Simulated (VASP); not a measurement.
**LaHg3: equation of state with PBE**

LaHg3:

```
Hg La
1.0
     4.04041    0.00000    0.00000
    -2.02021    3.49910    0.00000
     0.00000    0.00000    8.54834
Hg La
3 1
Direct
  0.33333 0.66667 0.23327
  0.33333 0.66667 0.76674
  0.00000 0.00000 0.00000
  0.00000 0.00000 0.50000
```

The cell comes from a database or a generator and needn't be the stable form of this composition.

```
Program             : VASP 6.6.1
Task                : equation of state
Functional          : PBE
Potentials or basis : VASP PAW PBE potentials, release 64 (Hg, La)
Cutoff              : 520 eV
k mesh              : 8 × 8 × 3
Occupations         : fermi-dirac, width 0.05 eV
Spin                : no spin polarisation
```

```json
{
 "Equilibrium volume": "30.16 Å³/atom",
 "Bulk modulus at fixed shape and positions": "38 GPa",
 "Pressure derivative of the bulk modulus": "5.6"
}
```

Energy against volume, from the lowest point:
| volume (Å³/atom) | energy (meV/atom) |
| --- | --- |
| 28.401 | 13.65 |
| 29.005 | 5.61 |
| 29.609 | 1.20 |
| 30.214 | 0.00 |
| 30.818 | 1.60 |
| 31.422 | 5.66 |
| 32.027 | 11.87 |

All runs of the series together: 10 min on 1 thread of Intel(R) Xeon(R) Platinum 8375C CPU @ 2.90GHz (Ice Lake) (shared host).

Caveat: the cell was scaled at fixed shape and fractional positions, which overstates the stiffness of a crystal with free parameters, most of all of layers and chains. Spin-orbit coupling is left out, which matters for the levels of Hg, La.
